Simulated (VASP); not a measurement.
# InAg3 in VASP: notebook, part 2 of 2

VASP 6.6.1. The steps go on from the part before.

## (3) Single point, PBEsol (21.05 Å³/atom)

This run uses another cell than the first one, of 21.05 Å³/atom.

The input, INCAR:

```
PREC = Accurate
ENCUT = 520
EDIFF = 1E-6
ISMEAR = -1
SIGMA = 0.05
LREAL = False
LASPH = True
NELM = 100
ALGO = Fast
ISIF = 2
LWAVE = False
LCHARG = False
GGA = PS
NBANDS = 31
```

The input, KPOINTS:

```
regular mesh
0
Gamma
  10 10 3
```

The input, POSCAR:

```
InAg3
1.0
    1.5823412176     -2.6470688485      0.0000000000
    1.5823412176      2.6470688485      0.0000000000
    0.0000000000      0.0000000000     10.0533355269
In Ag
1 3
Direct
    0.0000000000      0.0000000000      0.0000000000
    0.5000000000      0.5000000000      0.2571290000
    0.0000000000      0.0000000000      0.5000000000
    0.5000000000      0.5000000000      0.7428710000
```

Potentials or basis: VASP PAW PBE potentials, release 64 (In_d, Ag).

Launch:

```console
cat potpaw_PBE.64/In_d/POTCAR potpaw_PBE.64/Ag/POTCAR > POTCAR
mpirun -np 1 vasp_std > vasp.out
```

OUTCAR:

```text
PREC = Accurate
   ENCUT = 520
   EDIFF = 1E-6
   ISMEAR = -1
   LREAL = False
   LASPH = True
   NELM = 100
   ISIF = 2
   GGA = PS

 ion  position               nearest neighbor table
   1  0.000  0.000  0.000-   2 3.03   4 3.03   2 3.03   4 3.03   2 3.70   4 3.70   2 3.70   4 3.70

   2  0.500  0.500  0.257-   3 2.91   3 2.91   1 3.03   1 3.03   3 3.60   3 3.60   1 3.70   1 3.70

   3  0.000  0.000  0.500-   2 2.91   4 2.91   2 2.91   4 2.91   2 3.60   4 3.60   2 3.60   4 3.60

   4  0.500  0.500  0.743-   3 2.91   3 2.91   1 3.03   1 3.03   3 3.60   3 3.60   1 3.70   1 3.70

  LATTYP: Found a base centered orthorhombic cell.
 ALAT       =     3.1646824352
 B/A-ratio  =     1.6728811833
 C/A-ratio  =     3.1767280707

  Lattice vectors:

 A1 = (   1.5823412176,  -2.6470688485,   0.0000000000)
 A2 = (   1.5823412176,   2.6470688485,   0.0000000000)
 A3 = (   0.0000000000,   0.0000000000,  10.0533355269)

Analysis of symmetry for initial positions (statically):
=====================================================================
 Subroutine PRICEL returns:
 Original cell was already a primitive cell.

 Routine SETGRP: Setting up the symmetry group for a
 base centered orthorhombic supercell.

 Subroutine GETGRP returns: Found  8 space group operations
 (whereof  8 operations were pure point group operations)
 out of a pool of  8 trial point group operations.

The static configuration has the point symmetry D_2h.

Analysis of symmetry for dynamics (positions and initial velocities):
=====================================================================
 Subroutine PRICEL returns:
 Original cell was already a primitive cell.

 Routine SETGRP: Setting up the symmetry group for a
 base centered orthorhombic supercell.

[... 123 lines left out ...]
   ISMEAR =    -1;   SIGMA  =   0.05  broadening in eV -4-tet -1-fermi 0-gaus
   EFERMI_NEDOS =   21; number of points for ismear=-14 and -15
   IALGO  =     68    algorithm
   IMIX   =      4    mixing-type and parameters
     AMIX     =   0.40;   BMIX     =  1.00
     AMIX_MAG =   1.60;   BMIX_MAG =  1.00
  volume/ion in A,a.u.               =      21.05       142.08
  Fermi-wavevector in a.u.,A,eV,Ry     =   1.338214  2.528858 24.365543  1.790817
  Thomas-Fermi vector in A             =   2.466702
   LORBIT       =      0    0 simple, 1 ext, 2 COOP (PROOUT), +10 PAW based schemes
   GGA     = PS    functional components
   LHFCALC =     F    Hartree Fock is set to
   AEXX    =    0.0000 exact exchange contribution
   IVDW    =     0    specifies the selected vdW correction
   LEPSILON=     F    determine dielectric tensor
   LRPA    =     F    only Hartree local field effects (RPA)
 non-spin polarized calculation
 RMM-DIIS sequential band-by-band and
  energy-cutoff  :      520.00
  volume of cell :       84.22
 maximum number of plane-waves:      2285
   NGX = 11   NGY = 11   NGZ = 37

 number of electron      45.9999995 magnetization

 Free energy of the ion-electron system (eV)
  ---------------------------------------------------
  ext. energy  EPLUGINS =         0.00000000
  ---------------------------------------------------
  free energy    TOTEN  =       -12.29910459 eV

  energy without entropy =      -12.29031204  energy(sigma->0) =      -12.29470831

 E-fermi :   6.7923     XC(G=0): -11.2802

 val. band max:        6.7649584510   @ k =  -0.4000   0.4000   0.3333
 cond. band min:       6.7925199600   @ k =  -0.3000   0.3000   0.3333
 fundamental gap:      0.0275615090
 Fermi energy:         6.7922821958

 k-point     1 :       0.0000    0.0000    0.0000
  band No.  band energies     occupation
      1      -8.0227      2.00000
      2      -7.9866      2.00000
      3      -7.8800      2.00000
      4      -7.5934      2.00000
      5      -7.5692      2.00000
      6      -2.2561      2.00000
[... 805 lines left out ...]
     30      12.7369      0.00000
     31      13.0021      0.00000

 [... further k-points ...]

------------------------ aborting loop because EDIFF is reached ----------------------------------------

  FORCE on cell =-STRESS in cart. coord.  units (eV):
  Direction    XX          YY          ZZ          XY          YZ          ZX
  --------------------------------------------------------------------------------------
  -------------------------------------------------------------------------------------
  Total       -4.3006420     -4.3989537     -4.7852693      0.0000000      0.0000000      0.0000000
  in kB      -81.8160145    -83.6863112    -91.0356323      0.0000000      0.0000000      0.0000000
  external PRESSURE =     -85.5126527 kB  Pullay stress =       0.0000000 kB

 VOLUME and BASIS-vectors are now :
 -----------------------------------------------------------------------------
  energy-cutoff  :      520.00
  volume of cell :       84.22
      direct lattice vectors                 reciprocal lattice vectors
     1.582341218 -2.647068849  0.000000000     0.315987471 -0.188888174  0.000000000
     1.582341218  2.647068849  0.000000000     0.315987471  0.188888174  0.000000000
     0.000000000  0.000000000 10.053335527     0.000000000  0.000000000  0.099469474

 POSITION                                       TOTAL-FORCE (eV/Angst)
 -----------------------------------------------------------------------------------
      0.00000      0.00000      0.00000        -0.000000      0.000000      0.000000
      1.58234      0.00000      2.58500         0.000000     -0.000000      0.144930
      0.00000      0.00000      5.02667        -0.000000     -0.000000      0.000000
      1.58234      0.00000      7.46833        -0.000000     -0.000000     -0.144930
 -----------------------------------------------------------------------------------
    total drift:                                0.000000     -0.000000      0.000000

  FREE ENERGIE OF THE ION-ELECTRON SYSTEM (eV)
  ---------------------------------------------------
  free  energy   TOTEN  =       -12.2991045914 eV

  energy  without entropy=      -12.2903120380  energy(sigma->0) =      -12.29470831
```

Wall time 4.8 min (1 thread of Intel Xeon Platinum 8175M at 2.50GHz (Skylake/Cascade Lake), shared host); peak memory 0.29 GiB.

Results:

| Item | Value |
| --- | --- |
| Free energy | -12.2991 eV |
| Pressure | -8.6 GPa |
| Largest force | 0.145 eV/Å |
| Band gap on the k mesh | zero (bands 23 and 24 overlap by 4.09 eV) |

Forces on the atoms (eV/Å):
```
In   0.000  0.000  0.000
Ag   0.000  0.000  0.145
Ag   0.000  0.000  0.000
Ag   0.000  0.000 -0.145
```

Caveat: the cell stands under tension; the PAW data sets were made with another functional, which shifts forces and pressure a little; spin-orbit coupling is left out, which moves the levels of the heavy elements.

## (4) Single point, PBEsol (atoms moved at random)

The input, INCAR:

```
SYSTEM = InAg3
ALGO     = Fast           ! electronic algorithm
EDIFF    = 1E-7           ! SCF threshold, eV
ENCUT    = 520            ! plane-wave cutoff, eV
GGA      = PS             ! functional
ISIF     = 2              ! what is computed and relaxed
ISMEAR   = -1             ! smearing method
LASPH    = .True.         ! aspherical terms in the spheres
LCHARG   = .False.        ! write CHGCAR
LREAL    = .False.        ! projectors in reciprocal space
LWAVE    = .False.        ! write WAVECAR
NBANDS   = 31             ! bands
NELM     = 60             ! most SCF steps
PREC     = Accurate       ! precision mode
SIGMA    = 0.05           ! smearing width, eV
```

The input, KPOINTS:

```
k-points
0
Gamma
  10 10 3
  0 0 0
```

The input, POSCAR:

```
InAg3
1.0
    1.5519040000     -2.5961510000      0.0000000000
    1.5519040000      2.5961510000      0.0000000000
    0.0000000000      0.0000000000      9.8599540000
In Ag
1 3
Direct
   -0.0065040000     -0.0098550000      0.0015780000
    0.5134600000      0.5114030000      0.2564010000
   -0.0141910000     -0.0049600000      0.5004170000
    0.5071760000      0.5046340000      0.7444490000
```

Launch:

```console
cat potpaw_PBE.64/In_d/POTCAR potpaw_PBE.64/Ag/POTCAR > POTCAR
mpirun -np 1 vasp_std > vasp.out
```

It took 11 min on 1 thread of Intel Xeon Platinum 8175M at 2.50GHz (Skylake/Cascade Lake), shared host; peak memory 0.44 GiB.

It converged, with:

* Free energy: -12.5061 eV
* Pressure: -5.8 GPa
* Largest force: 0.187 eV/Å
* Band gap on the k mesh: zero (bands 23 and 24 overlap by 4.36 eV)

Forces on the atoms (eV/Å):
```
In   0.055 -0.001 -0.048
Ag  -0.089 -0.005  0.165
Ag   0.092  0.012  0.007
Ag  -0.059 -0.006 -0.124
```

Stress tensor (GPa, compression positive):
```
-5.16  0.01  0.01
 0.01 -5.89  0.00
 0.01  0.00 -6.23
```

Levels at points of the mesh, in eV from the Fermi level:
```
           k point  band 20  band 21  band 22  band 23  band 24  band 25  band 26  band 27
(0.00, 0.00, 0.00)    -3.70    -3.64    -3.23    -2.89    -1.18     1.15     8.55     8.85
(0.50, 0.00, 0.00)    -2.84    -2.39    -2.08    -0.32     0.46     1.67     2.58     5.73
(0.00, 0.50, 0.00)    -2.84    -2.39    -2.07    -0.32     0.46     1.67     2.58     5.74
(0.50, 0.50, 0.00)    -2.75    -2.62    -1.88     0.78     1.44     1.45     2.23     4.02
```

Caveat: the cell differs from its parent crystal (atoms moved at random); the cell stands under tension; the PAW data sets were made with another functional, which shifts forces and pressure a little; spin-orbit coupling is left out, which moves the levels of the heavy elements.

## (5) The runs side by side

| cell | further INCAR settings | gap on the mesh (eV) | pressure (GPa) | largest force (eV/Å) |
| --- | --- | --- | --- | --- |
| a = 3.064, b = 3.064, c = 9.990 Å, angles 90.0, 90.0, 118.3°, 4 atoms, atomic positions A | ALGO = Fast; EDIFF = 1e-07; NBANDS = 31 | none | -7.8 | 0.13 |
| a = 3.084, b = 3.084, c = 10.053 Å, angles 90.0, 90.0, 118.3°, 4 atoms, atomic positions A | ALGO = Fast; EDIFF = 1e-06; NBANDS = 31 | none | -8.6 | 0.14 |
| a = 3.025, b = 3.025, c = 9.860 Å, angles 90.0, 90.0, 118.3°, 4 atoms, atomic positions B | ALGO = Fast; EDIFF = 1e-07; NBANDS = 31 | none | -5.8 | 0.19 |

Alike in all rows: task single point; level PBEsol; potentials or basis VASP PAW PBE potentials, release 64 (In_d, Ag); no spin polarisation; k mesh 10 × 10 × 3; cutoff (eV) 520; smearing fermi-dirac 0.05 eV.

Caveats: the cell stands under tension; the PAW data sets were made with another functional, which shifts forces and pressure a little; spin-orbit coupling is left out, which moves the levels of the heavy elements.

Absolute energies hang on the potentials; compare differences alone.
